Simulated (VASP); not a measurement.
# LaNiSn in VASP: single point with PBEsol+U

Aim: the single point of LaNiSn with PBEsol+U.

All numbers are computed with VASP 6.6.1; they aren't measurements. Logs are shortened: lines on timing, memory, paths and dates and some standing lists are left out, and cuts for length are marked.

## Step 1: The cell of the first run

The cell holds a disordered packing, 18 atoms: a = 7.538 Å, b = 7.538 Å, c = 7.538 Å, α = 90.00°, β = 90.00°, γ = 90.00°.

## Step 2: Single point, PBEsol+U

Input file INCAR:

```
SYSTEM = LaNiSn
ALGO = Normal ; EDIFF = 1E-6
ENCUT = 520 ; GGA = PS
ISIF = 2 ; ISMEAR = 0
ISYM = 0 ; LASPH = .TRUE.
LCHARG = .FALSE. ; LDAU = .TRUE.
LDAUJ = 0 0 0 ; LDAUL = -1 2 -1
LDAUPRINT = 1 ; LDAUTYPE = 2
LDAUU = 0 6 0 ; LMAXMIX = 6
LREAL = Auto ; LWAVE = .FALSE.
NBANDS = 120 ; NELM = 150
PREC = Accurate ; SIGMA = 0.05
```

Input file KPOINTS:

```
k-points
0
G
  2 2 2
  0 0 0
```

Input file POSCAR:

```
LaNiSn
1.0
    7.5375556684      0.0000000000      0.0000000000
    0.0000000000      7.5375556684      0.0000000000
    0.0000000000      0.0000000000      7.5375556684
La Ni Sn
6 6 6
Direct
    0.7349561266      0.9569696172      0.1339456643
    0.7069493848      0.4417776845      0.5224666698
    0.2661359932      0.4543224041      0.5826619142
    0.2631249567      0.9346513068      0.1030371913
    0.3722698661      0.9358460551      0.5899887286
    0.2079776020      0.4137517426      0.0911990292
    0.6459103841      0.7435907965      0.7599896346
    0.3599592716      0.6667973858      0.3034157861
    0.3512504119      0.1846129130      0.3681388067
    0.6455296959      0.7301003774      0.3977535069
    0.3539091678      0.6824032599      0.8583368650
    0.5602010219      0.2760095397      0.1824334087
    0.9654606224      0.1657852899      0.7952745716
    0.0005248911      0.1569500388      0.3936408213
    0.5584701437      0.2268662561      0.8529598022
    0.6186476352      0.5770415125      0.0572833658
   -0.0014670039      0.7276082312      0.3865703931
    0.9886602120      0.7295641023      0.8039111463
```

Potentials or basis: VASP PAW PBE potentials, release 64 (La, Ni, Sn_d).

Run with:

```sh
$ cat potpaw_PBE.64/La/POTCAR potpaw_PBE.64/Ni/POTCAR potpaw_PBE.64/Sn_d/POTCAR > POTCAR
$ mpirun -np 1 vasp_std > vasp.out
```

OUTCAR:

```text
SYSTEM = LaNiSn
   EDIFF = 1E-6
   ENCUT = 520
   GGA = PS
   ISIF = 2
   ISMEAR = 0
   ISYM = 0
   LASPH = .TRUE.
   LREAL = Auto
   NELM = 150
   PREC = Accurate

 ion  position               nearest neighbor table
   1  0.735  0.957  0.134-  10 2.71  12 2.77  16 3.05  14 3.18  15 3.22  17 3.25   7 3.31  13 3.47
                             4 3.57  18 3.58
   2  0.707  0.442  0.522-  10 2.41   7 2.93  12 3.06  15 3.18  14 3.23  17 3.24   3 3.35  13 3.51
                            18 3.70  16 3.71
   3  0.266  0.454  0.583-   9 2.68   8 2.74  11 2.78  17 3.24  14 3.33   2 3.35  18 3.39  15 3.46
                            13 3.53
   4  0.263  0.935  0.103-   8 2.62  11 2.74   9 2.83  17 3.31  14 3.39  18 3.43   1 3.57   6 3.64
                            15 3.66  13 3.67
   5  0.372  0.936  0.590-   9 2.52  11 2.79   7 2.83  10 2.96   8 2.96  15 3.27  17 3.57  14 3.58
                            18 3.66
   6  0.208  0.414  0.091-   8 2.74  11 2.90   9 2.92  12 2.93  16 3.34  14 3.37  13 3.44  15 3.49
                            17 3.61  18 3.62   4 3.64
   7  0.646  0.744  0.760-  11 2.37  16 2.58  18 2.61  10 2.73   5 2.83   2 2.93   1 3.31
   8  0.360  0.667  0.303-  10 2.32   4 2.62   3 2.74   6 2.74  16 2.78  17 2.83   5 2.96
   9  0.351  0.185  0.368-  12 2.22   5 2.52  14 2.66   3 2.68   4 2.83   6 2.92
  10  0.646  0.730  0.398-   8 2.32   2 2.41  17 2.66   1 2.71   7 2.73  16 2.82   5 2.96
  11  0.354  0.682  0.858-   7 2.37  16 2.62   4 2.74   3 2.78   5 2.79  18 2.81   6 2.90
  12  0.560  0.276  0.182-   9 2.22  16 2.50  15 2.51   1 2.77   6 2.93   2 3.06
  13  0.965  0.166  0.795-  14 3.04  15 3.13  18 3.29   6 3.44   1 3.47   2 3.51   3 3.53   4 3.67

  14  0.001  0.157  0.394-   9 2.66  13 3.04   1 3.18   2 3.23  17 3.24   3 3.33   6 3.37   4 3.39
                             5 3.58
  15  0.558  0.227  0.853-  12 2.51  16 3.09  13 3.13   2 3.18   1 3.22   5 3.27   3 3.46   6 3.49
                             4 3.66
  16  0.619  0.577  0.057-  12 2.50   7 2.58  11 2.62   8 2.78  10 2.82   1 3.05  15 3.09   6 3.34
                            18 3.57   2 3.71
  17  0.999  0.728  0.387-  10 2.66   8 2.83  18 3.15  14 3.24   3 3.24   2 3.24   1 3.25   4 3.31
                             5 3.57   6 3.61
  18  0.989  0.730  0.804-   7 2.61  11 2.81  17 3.15  13 3.29   3 3.39   4 3.43  16 3.57   1 3.58
                             6 3.62   5 3.66   2 3.70

IMPORTANT INFORMATION: All symmetrisations will be switched off!
NOSYMM: (Re-)initialisation of all symmetry stuff for point group C_1.

----------------------------------------------------------------------------------------

                                     Primitive cell

[... 337 lines left out ...]
  o =  0.8842  v =  0.0000  0.0000  0.0000  0.0000  0.0000 -0.4482 -0.0935 -0.1311  0.6962  0.5371      0.0000  0.0000  0.0000  0.0000  0.0000  0.0000  0.0000  0.0000  0.0000  0.0000
  o =  0.8920  v =  0.0000  0.0000  0.0000  0.0000  0.0000 -0.3462 -0.5197  0.5781  0.1930 -0.4885      0.0000  0.0000  0.0000  0.0000  0.0000  0.0000  0.0000  0.0000  0.0000  0.0000
  o =  0.8920  v = -0.3462 -0.5197  0.5781  0.1930 -0.4885  0.0000  0.0000  0.0000  0.0000  0.0000      0.0000  0.0000  0.0000  0.0000  0.0000  0.0000  0.0000  0.0000  0.0000  0.0000
  o =  0.8991  v =  0.6123 -0.3449  0.4838  0.0376  0.5203  0.0000  0.0000  0.0000  0.0000  0.0000      0.0000  0.0000  0.0000  0.0000  0.0000  0.0000  0.0000  0.0000  0.0000  0.0000
  o =  0.8991  v =  0.0000  0.0000  0.0000  0.0000  0.0000  0.6123 -0.3449  0.4838  0.0376  0.5203      0.0000  0.0000  0.0000  0.0000  0.0000  0.0000  0.0000  0.0000  0.0000  0.0000
  o =  0.9061  v = -0.3699 -0.5625 -0.2416 -0.6151  0.3317  0.0000  0.0000  0.0000  0.0000  0.0000      0.0000  0.0000  0.0000  0.0000  0.0000  0.0000  0.0000  0.0000  0.0000  0.0000
  o =  0.9061  v =  0.0000  0.0000  0.0000  0.0000  0.0000 -0.3699 -0.5625 -0.2416 -0.6151  0.3317      0.0000  0.0000  0.0000  0.0000  0.0000  0.0000  0.0000  0.0000  0.0000  0.0000

 number of electron     209.9999995 magnetization

 Free energy of the ion-electron system (eV)
  ---------------------------------------------------
  ext. energy  EPLUGINS =         0.00000000
  ---------------------------------------------------
  free energy    TOTEN  =       -79.97196954 eV

  energy without entropy =      -79.95993376  energy(sigma->0) =      -79.96595165

 E-fermi :   8.2147     XC(G=0): -10.6578

 val. band max:        8.2017016954   @ k =   0.5000   0.5000   0.5000
 cond. band min:       8.2433884122   @ k =   0.0000   0.0000   0.5000
 fundamental gap:      0.0416867168
 Fermi energy:         8.2146584672

 k-point     1 :       0.0000    0.0000    0.0000
  band No.  band energies     occupation
      1     -24.4607      2.00000
      2     -24.2767      2.00000
      3     -24.2378      2.00000
      4     -24.1921      2.00000
      5     -24.1631      2.00000
      6     -24.1080      2.00000
[... 949 lines left out ...]
    116       9.5021      0.00000
    117       9.7314      0.00000
 [bands above 117 left out]

------------------------ aborting loop because EDIFF is reached ----------------------------------------

  FORCE on cell =-STRESS in cart. coord.  units (eV):
  Direction    XX          YY          ZZ          XY          YZ          ZX
  --------------------------------------------------------------------------------------
  -------------------------------------------------------------------------------------
  Total       -6.5184440     -0.6270627     -7.4564031      3.5210578     -1.7553240      0.5285444
  in kB      -24.3872551     -2.3460104    -27.8964130     13.1732259     -6.5671399      1.9774269
  external PRESSURE =     -18.2098928 kB  Pullay stress =       0.0000000 kB

 VOLUME and BASIS-vectors are now :
 -----------------------------------------------------------------------------
  energy-cutoff  :      520.00
  volume of cell :      428.24
      direct lattice vectors                 reciprocal lattice vectors
     7.537555668  0.000000000  0.000000000     0.132669004  0.000000000  0.000000000
     0.000000000  7.537555668  0.000000000     0.000000000  0.132669004  0.000000000
     0.000000000  0.000000000  7.537555668     0.000000000  0.000000000  0.132669004

 POSITION                                       TOTAL-FORCE (eV/Angst)
 -----------------------------------------------------------------------------------
      5.53977      7.21321      1.00962         0.292475      0.868706     -0.088617
      5.32867      3.32992      3.93812         0.481677      0.112135     -0.276793
      2.00601      3.42448      4.39185        -0.032041     -0.110545      0.562293
      1.98332      7.04499      0.77665        -0.107639      0.084413     -0.423200
      2.80600      7.05399      4.44707         0.041385      0.100531      0.049816
      1.56764      3.11868      0.68742        -0.596591     -0.082250     -0.000672
[... 10 lines left out ...]
      7.52650      5.48439      2.91380         0.198827      0.114655      0.066663
      7.45208      5.49913      6.05953         0.105728      0.122171     -0.121790
 -----------------------------------------------------------------------------------
    total drift:                               -0.005885     -0.033227     -0.005906

  FREE ENERGIE OF THE ION-ELECTRON SYSTEM (eV)
  ---------------------------------------------------
  free  energy   TOTEN  =       -79.9719695350 eV

  energy  without entropy=      -79.9599337633  energy(sigma->0) =      -79.96595165
```

OSZICAR:

```text
N       E                     dE             d eps       ncg     rms          rms(c)
DAV:   1     0.265859175139E+04    0.26586E+04   -0.82900E+04  1928   0.278E+03
DAV:   2     0.806917562271E+03   -0.18517E+04   -0.17760E+04  2144   0.670E+02
DAV:   3     0.105431455236E+03   -0.70149E+03   -0.68691E+03  2520   0.347E+02
[... 18 lines left out ...]
DAV:  22    -0.799719563214E+02   -0.40074E-04   -0.41810E-04  3280   0.757E-02    0.118E-02
DAV:  23    -0.799719627263E+02   -0.64049E-05   -0.54737E-05  2976   0.512E-02    0.875E-03
DAV:  24    -0.799719686687E+02   -0.59424E-05   -0.68541E-05  3088   0.304E-02    0.454E-03
DAV:  25    -0.799719689304E+02   -0.26166E-06   -0.13155E-05  2448   0.226E-02    0.450E-03
DAV:  26    -0.799719700375E+02   -0.11071E-05   -0.79952E-06  1936   0.136E-02    0.247E-03
DAV:  27    -0.799719695350E+02    0.50246E-06   -0.45369E-06  1640   0.128E-02
   1 F= -.79971970E+02 E0= -.79965952E+02  d E =-.120358E-01
```

It took 32 min on 1 thread of AMD EPYC 7R43 (Zen 3), shared host; peak memory 0.53 GiB.

Results:

- Free energy: -79.9720 eV
- Pressure: -1.8 GPa
- Largest force: 0.921 eV/Å
- Band gap on the k mesh: zero (bands 105 and 106 overlap by 0.09 eV)

Forces on the atoms (eV/Å):
```
La   0.292  0.869 -0.089
La   0.482  0.112 -0.277
La  -0.032 -0.111  0.562
La  -0.108  0.084 -0.423
La   0.041  0.101  0.050
La  -0.597 -0.082 -0.001
Ni   0.116 -0.147 -0.071
Ni  -0.021 -0.023 -0.075
Ni  -0.369 -0.051 -0.070
Ni   0.172 -0.043  0.039
Ni  -0.286 -0.034  0.112
Ni  -0.220  0.063 -0.100
Sn   0.306 -0.194  0.128
Sn   0.347 -0.193  0.142
Sn  -0.280 -0.208  0.192
Sn  -0.148 -0.379 -0.064
Sn   0.199  0.115  0.067
Sn   0.106  0.122 -0.122
```

Stress tensor (GPa, compression positive):
```
-2.44  1.32  0.20
 1.32 -0.23 -0.66
 0.20 -0.66 -2.79
```

Levels at points of the mesh, in eV from the Fermi level:
| k point | band 102 | band 103 | band 104 | band 105 | band 106 | band 107 | band 108 | band 109 |
| --- | --- | --- | --- | --- | --- | --- | --- | --- |
| (0.00, 0.00, 0.00) | -0.88 | -0.77 | -0.62 | -0.32 | 0.12 | 0.70 | 0.74 | 0.98 |
| (0.50, 0.00, 0.00) | -0.66 | -0.51 | -0.19 | 0.05 | 0.30 | 0.53 | 0.58 | 0.82 |
| (0.00, 0.50, 0.00) | -0.80 | -0.52 | -0.28 | -0.09 | 0.22 | 0.39 | 0.60 | 0.68 |
| (0.00, 0.00, 0.50) | -0.49 | -0.30 | -0.27 | 0.03 | 0.24 | 0.31 | 0.51 | 0.68 |
| (0.50, 0.50, 0.00) | -0.73 | -0.57 | -0.23 | -0.12 | -0.04 | 0.23 | 0.49 | 0.71 |
| (0.00, 0.50, 0.50) | -0.66 | -0.56 | -0.30 | -0.11 | 0.09 | 0.29 | 0.42 | 0.69 |
| (0.50, 0.00, 0.50) | -0.76 | -0.40 | -0.31 | -0.07 | 0.03 | 0.20 | 0.52 | 0.73 |
| (0.50, 0.50, 0.50) | -0.50 | -0.34 | -0.27 | -0.23 | -0.01 | 0.16 | 0.30 | 0.32 |

Eigenvalues of the final occupation matrices:
| site | spin | trace | eigenvalues |
| --- | --- | --- | --- |
| site 7 d | 1 | 4.41 | 0.80 0.88 0.90 0.91 0.92 |
| site 7 d | 2 | 4.41 | 0.80 0.88 0.90 0.91 0.92 |
| site 8 d | 1 | 4.41 | 0.85 0.87 0.88 0.90 0.91 |
| site 8 d | 2 | 4.41 | 0.85 0.87 0.88 0.90 0.91 |
| site 9 d | 1 | 4.42 | 0.85 0.88 0.89 0.90 0.91 |
| site 9 d | 2 | 4.42 | 0.85 0.88 0.89 0.90 0.91 |
| site 10 d | 1 | 4.43 | 0.84 0.88 0.88 0.91 0.92 |
| site 10 d | 2 | 4.43 | 0.84 0.88 0.88 0.91 0.92 |
| site 11 d | 1 | 4.42 | 0.85 0.87 0.89 0.89 0.91 |
| site 11 d | 2 | 4.42 | 0.85 0.87 0.89 0.89 0.91 |
| site 12 d | 1 | 4.42 | 0.84 0.88 0.89 0.90 0.91 |
| site 12 d | 2 | 4.42 | 0.84 0.88 0.89 0.90 0.91 |

Caveat: the k points lie up to 0.42 Å⁻¹ apart; the PAW data sets were made with another functional, which shifts forces and pressure a little; spin-orbit coupling is left out, which moves the levels of the heavy elements; U without spin polarisation on a metal has little footing; the U is typed as a test and isn't derived for this compound. Spin polarisation is off, so any magnetic state and its effect on volume and gap are missing.

The gap in the log of VASP goes by the Fermi energy; the results here count the filled bands.